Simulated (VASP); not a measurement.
# Si (I4_1/amd) in VASP: notebook, part 2 of 2

VASP 6.6.1. The steps go on from the part before.

## Step 4: Single point, PBE (volume 22.420 Å^3 an atom, c/a of the conventional cell 1.1154)

File INCAR:

```
SYSTEM = Si
ALGO = Normal
EDIFF = 1E-6
ENCUT = 520
GGA = PE
ISIF = 2
ISMEAR = 0
LASPH = .TRUE.
LCHARG = .FALSE.
LREAL = .FALSE.
LWAVE = .FALSE.
NBANDS = 11
NELM = 100
PREC = Accurate
SIGMA = 0.05
```

File KPOINTS:

```
k-points
0
G
  10 10 10
  0 0 0
```

File POSCAR:

```
Si
1.0
    0.0000000000      2.7189527222      3.0327198663
    2.7189527222      0.0000000000      3.0327198663
    2.7189527222      2.7189527222      0.0000000000
Si
2
Direct
    0.5000000000      0.5000000000      0.5000000000
    0.7500000000      0.7500000000      0.7500000000
```

On the command line:

```bash
cat potpaw_PBE.64/Si/POTCAR > POTCAR
mpirun -np 1 vasp_std > vasp.out
```

Wall time 38 s (1 thread of Intel Xeon 6975P-C, shared host); peak memory 0.18 GiB.

The run converged. Its results:

```yaml
Free_energy: -10.6450 eV
Pressure: -6.8 GPa
Band_gap_on_the_k_mesh: 0.19 eV, indirect (least direct gap 1.42 eV)
```

Stress tensor (GPa, compression positive):
```
 -2.92   0.00   0.00
  0.00  -2.92   0.00
  0.00   0.00 -14.64
```

Levels at points of the mesh, in eV from the valence-band top:
| k point | band 1 | band 2 | band 3 | band 4 | band 5 | band 6 | band 7 | band 8 | band 9 |
| --- | --- | --- | --- | --- | --- | --- | --- | --- | --- |
| (0.00, 0.00, 0.00) | -11.50 | -0.82 | 0.00 | 0.00 | 1.66 | 2.14 | 2.14 | 2.55 | 6.45 |
| (0.50, 0.00, 0.00) | -9.42 | -6.76 | -1.86 | -0.87 | 0.55 | 3.09 | 3.45 | 7.36 | 9.52 |
| (0.50, 0.50, 0.00) | -8.11 | -8.11 | -2.32 | -2.32 | 1.19 | 1.19 | 8.83 | 8.83 | 10.03 |
| (0.50, 0.00, 0.50) | -7.56 | -7.56 | -3.06 | -3.06 | 0.37 | 0.37 | 8.11 | 8.11 | 10.20 |

## Step 5: Single point, PBE (volume 22.420 Å^3 an atom, c/a of the conventional cell 0.8336)

File INCAR:

```
SYSTEM = Si
PREC = Accurate
ENCUT = 520
EDIFF = 1E-7
ISMEAR = 0
SIGMA = 0.05
LREAL = .FALSE.
LASPH = .TRUE.
NELM = 100
ALGO = Normal
ISIF = 2
LWAVE = .FALSE.
LCHARG = .FALSE.
GGA = PE
NBANDS = 11
```

File KPOINTS:

```
Automatic mesh
0
G
  10 10 10
  0 0 0
```

File POSCAR:

```
Si
1.0
    0.0000000000      2.9961206700      2.4975661905
    2.9961206700      0.0000000000      2.4975661905
    2.9961206700      2.9961206700      0.0000000000
Si
2
Direct
    0.5000000000      0.5000000000      0.5000000000
    0.7500000000      0.7500000000      0.7500000000
```

Potentials or basis: VASP PAW PBE potentials, release 64 (Si).

On the command line:

```bash
cat potpaw_PBE.64/Si/POTCAR > POTCAR
mpirun -np 1 vasp_std > vasp.out
```

OUTCAR:

```text
SYSTEM = Si
   PREC = Accurate
   ENCUT = 520
   EDIFF = 1E-7
   ISMEAR = 0
   LREAL = .FALSE.
   LASPH = .TRUE.
   NELM = 100
   ISIF = 2
   GGA = PE

 ion  position               nearest neighbor table
   1  0.500  0.500  0.500-   2 2.46   2 2.46   2 2.46   2 2.46
   2  0.750  0.750  0.750-   1 2.46   1 2.46   1 2.46   1 2.46

  LATTYP: Found a body centered tetragonal cell.
 ALAT       =     4.2371544860
 C/A-ratio  =     1.1788884256

  Lattice vectors:

 A1 = (   0.0000000000,  -2.9961206700,  -2.4975661905)
 A2 = (   0.0000000000,   2.9961206700,  -2.4975661905)
 A3 = (   2.9961206700,   0.0000000000,   2.4975661905)

Analysis of symmetry for initial positions (statically):
=====================================================================
 Subroutine PRICEL returns:
 Original cell was already a primitive cell.

 Routine SETGRP: Setting up the symmetry group for a
 body centered tetragonal supercell.

 Subroutine GETGRP returns: Found 16 space group operations
 (whereof  8 operations were pure point group operations)
 out of a pool of 16 trial point group operations.

The static configuration has the point symmetry D_2d.
[... 175 lines left out ...]
      3       4.4527      2.00000
      4       5.4570      0.00000
      5       6.5873      0.00000
      6       6.9422      0.00000
      7       7.6713      0.00000
      8       7.6713      0.00000
      9      11.0335      0.00000
     10      12.3081      0.00000
     11      13.2614      0.00000
[... 309 lines left out ...]
 k-point    24 :       0.4000    0.3000    0.0000
  band No.  band energies     occupation
      1      -4.1212      2.00000
      2      -0.1604      2.00000
      3       1.9103      2.00000
      4       1.9276      2.00000
      5       4.9395      0.27107
      6       6.8376      0.00000
      7      11.1194      0.00000
      8      11.2049      0.00000
      9      14.4183      0.00000
     10      14.6555      0.00000
     11      17.0439      0.00000

 [... further k-points ...]

------------------------ aborting loop because EDIFF is reached ----------------------------------------

  FORCE on cell =-STRESS in cart. coord.  units (eV):
  Direction    XX          YY          ZZ          XY          YZ          ZX
  --------------------------------------------------------------------------------------
  -------------------------------------------------------------------------------------
  Total       -3.1685183     -3.1685183      0.1060462      0.0000000      0.0000000      0.0000000
  in kB     -113.2142787   -113.2142787      3.7891368      0.0000000      0.0000000      0.0000000
  external PRESSURE =     -74.2131402 kB  Pullay stress =       0.0000000 kB

 VOLUME and BASIS-vectors are now :
 -----------------------------------------------------------------------------
  energy-cutoff  :      520.00
  volume of cell :       44.84
      direct lattice vectors                 reciprocal lattice vectors
     0.000000000  2.996120670  2.497566191    -0.166882464  0.166882464  0.200194894
     2.996120670  0.000000000  2.497566191     0.166882464 -0.166882464  0.200194894
     2.996120670  2.996120670  0.000000000     0.166882464  0.166882464 -0.200194894

 POSITION                                       TOTAL-FORCE (eV/Angst)
 -----------------------------------------------------------------------------------
      2.99612      2.99612      2.49757        -0.000000     -0.000000     -0.000000
      4.49418      4.49418      3.74635         0.000000      0.000000      0.000000
 -----------------------------------------------------------------------------------
    total drift:                                0.000000     -0.000000     -0.000000

  FREE ENERGIE OF THE ION-ELECTRON SYSTEM (eV)
  ---------------------------------------------------
  free  energy   TOTEN  =       -10.5273078608 eV

  energy  without entropy=      -10.5267216479  energy(sigma->0) =      -10.52701475
```

It took 35 s on 1 thread of Intel Xeon 6975P-C, shared host; peak memory 0.19 GiB.

What came out:

```yaml
Free_energy: -10.5273 eV
Pressure: -7.4 GPa
Band_gap_on_the_k_mesh: zero (band 4 reaches 5.46 eV, above the bottom of band 5 at 4.53 eV)
```

Levels at points of the mesh, in eV from the Fermi level:
| k point | band 1 | band 2 | band 3 | band 4 | band 5 | band 6 | band 7 | band 8 | band 9 |
| --- | --- | --- | --- | --- | --- | --- | --- | --- | --- |
| (0.00, 0.00, 0.00) | -11.34 | -0.45 | -0.45 | 0.56 | 1.69 | 2.04 | 2.77 | 2.77 | 6.13 |
| (0.50, 0.00, 0.00) | -9.24 | -6.59 | -1.87 | -0.60 | 0.45 | 2.69 | 4.40 | 7.79 | 8.62 |
| (0.50, 0.50, 0.00) | -7.01 | -7.01 | -3.43 | -3.43 | -0.01 | -0.01 | 8.86 | 8.86 | 10.72 |
| (0.50, 0.00, 0.50) | -7.87 | -7.87 | -2.18 | -2.18 | 1.29 | 1.29 | 7.59 | 7.59 | 9.51 |

## Step 6: Single point, PBE (volume 22.420 Å^3 an atom, c/a of the conventional cell 1.1996)

File INCAR:

```
SYSTEM = Si
PREC     = Accurate       ! precision mode
ENCUT    = 520            ! plane-wave cutoff, eV
EDIFF    = 1E-6           ! SCF threshold, eV
ISMEAR   = 0              ! smearing method
SIGMA    = 0.05           ! smearing width, eV
LREAL    = .False.        ! projectors in reciprocal space
LASPH    = .True.         ! aspherical terms in the spheres
NELM     = 80             ! most SCF steps
ALGO     = Normal         ! electronic algorithm
ISIF     = 2              ! what is computed and relaxed
LWAVE    = .False.        ! write WAVECAR
LCHARG   = .False.        ! write CHGCAR
GGA      = PE             ! functional
NBANDS   = 11             ! bands
```

File KPOINTS:

```
regular mesh
0
Gamma
  10 10 10
  0 0 0
```

File POSCAR:

```
Si
1.0
    0.0000000000      2.6537889641      3.1834852413
    2.6537889641      0.0000000000      3.1834852413
    2.6537889641      2.6537889641      0.0000000000
Si
2
Direct
    0.5000000000      0.5000000000      0.5000000000
    0.7500000000      0.7500000000      0.7500000000
```

Potentials or basis: VASP PAW PBE potentials, release 64 (Si).

On the command line:

```bash
cat potpaw_PBE.64/Si/POTCAR > POTCAR
mpirun -np 1 vasp_std > vasp.out
```

It took 31 s on 1 thread of Intel Xeon 6975P-C, shared host; peak memory 0.18 GiB.

It converged, with:

```
Free energy            : -10.4261 eV
Pressure               : -7.0 GPa
Band gap on the k mesh : zero (band 4 reaches 5.30 eV, above the bottom of band 5 at 5.08 eV)
```

Stress tensor (GPa, compression positive):
```
 -0.19   0.00   0.00
  0.00  -0.19   0.00
  0.00   0.00 -20.54
```

Levels at points of the mesh, in eV from the Fermi level:
| k point | band 2 | band 3 | band 4 | band 5 | band 6 | band 7 |
| --- | --- | --- | --- | --- | --- | --- |
| (0.00, 0.00, 0.00) | -1.38 | 0.10 | 0.10 | 1.15 | 2.01 | 2.01 |
| (0.50, 0.00, 0.00) | -6.89 | -2.32 | -0.61 | -0.03 | 3.26 | 3.57 |
| (0.50, 0.50, 0.00) | -8.48 | -2.06 | -2.06 | 1.45 | 1.45 | 8.56 |
| (0.50, 0.00, 0.50) | -7.54 | -3.29 | -3.29 | 0.09 | 0.09 | 7.17 |

## Step 7: Overview

```csv
cell,gap on the mesh (eV),pressure (GPa)
"a = 3.965, b = 3.965, c = 4.036 Å, angles 59.4, 59.4, 61.2°, 2 atoms",0.40,-6.7
"a = 3.928, b = 3.928, c = 4.135 Å, angles 58.2, 58.2, 63.5°, 2 atoms",none,-6.9
"a = 4.073, b = 4.073, c = 3.845 Å, angles 61.8, 61.8, 56.3°, 2 atoms",0.19,-6.8
"a = 3.901, b = 3.901, c = 4.237 Å, angles 57.1, 57.1, 65.8°, 2 atoms",none,-7.4
"a = 4.145, b = 4.145, c = 3.753 Å, angles 63.1, 63.1, 53.8°, 2 atoms",none,-7.0
```

Alike in all rows: task single point; level PBE; potentials or basis VASP PAW PBE potentials, release 64 (Si); no spin polarisation; k mesh 10 × 10 × 10; cutoff (eV) 520; smearing gaussian 0.05 eV.

Absolute energies hang on the potentials; compare differences alone.
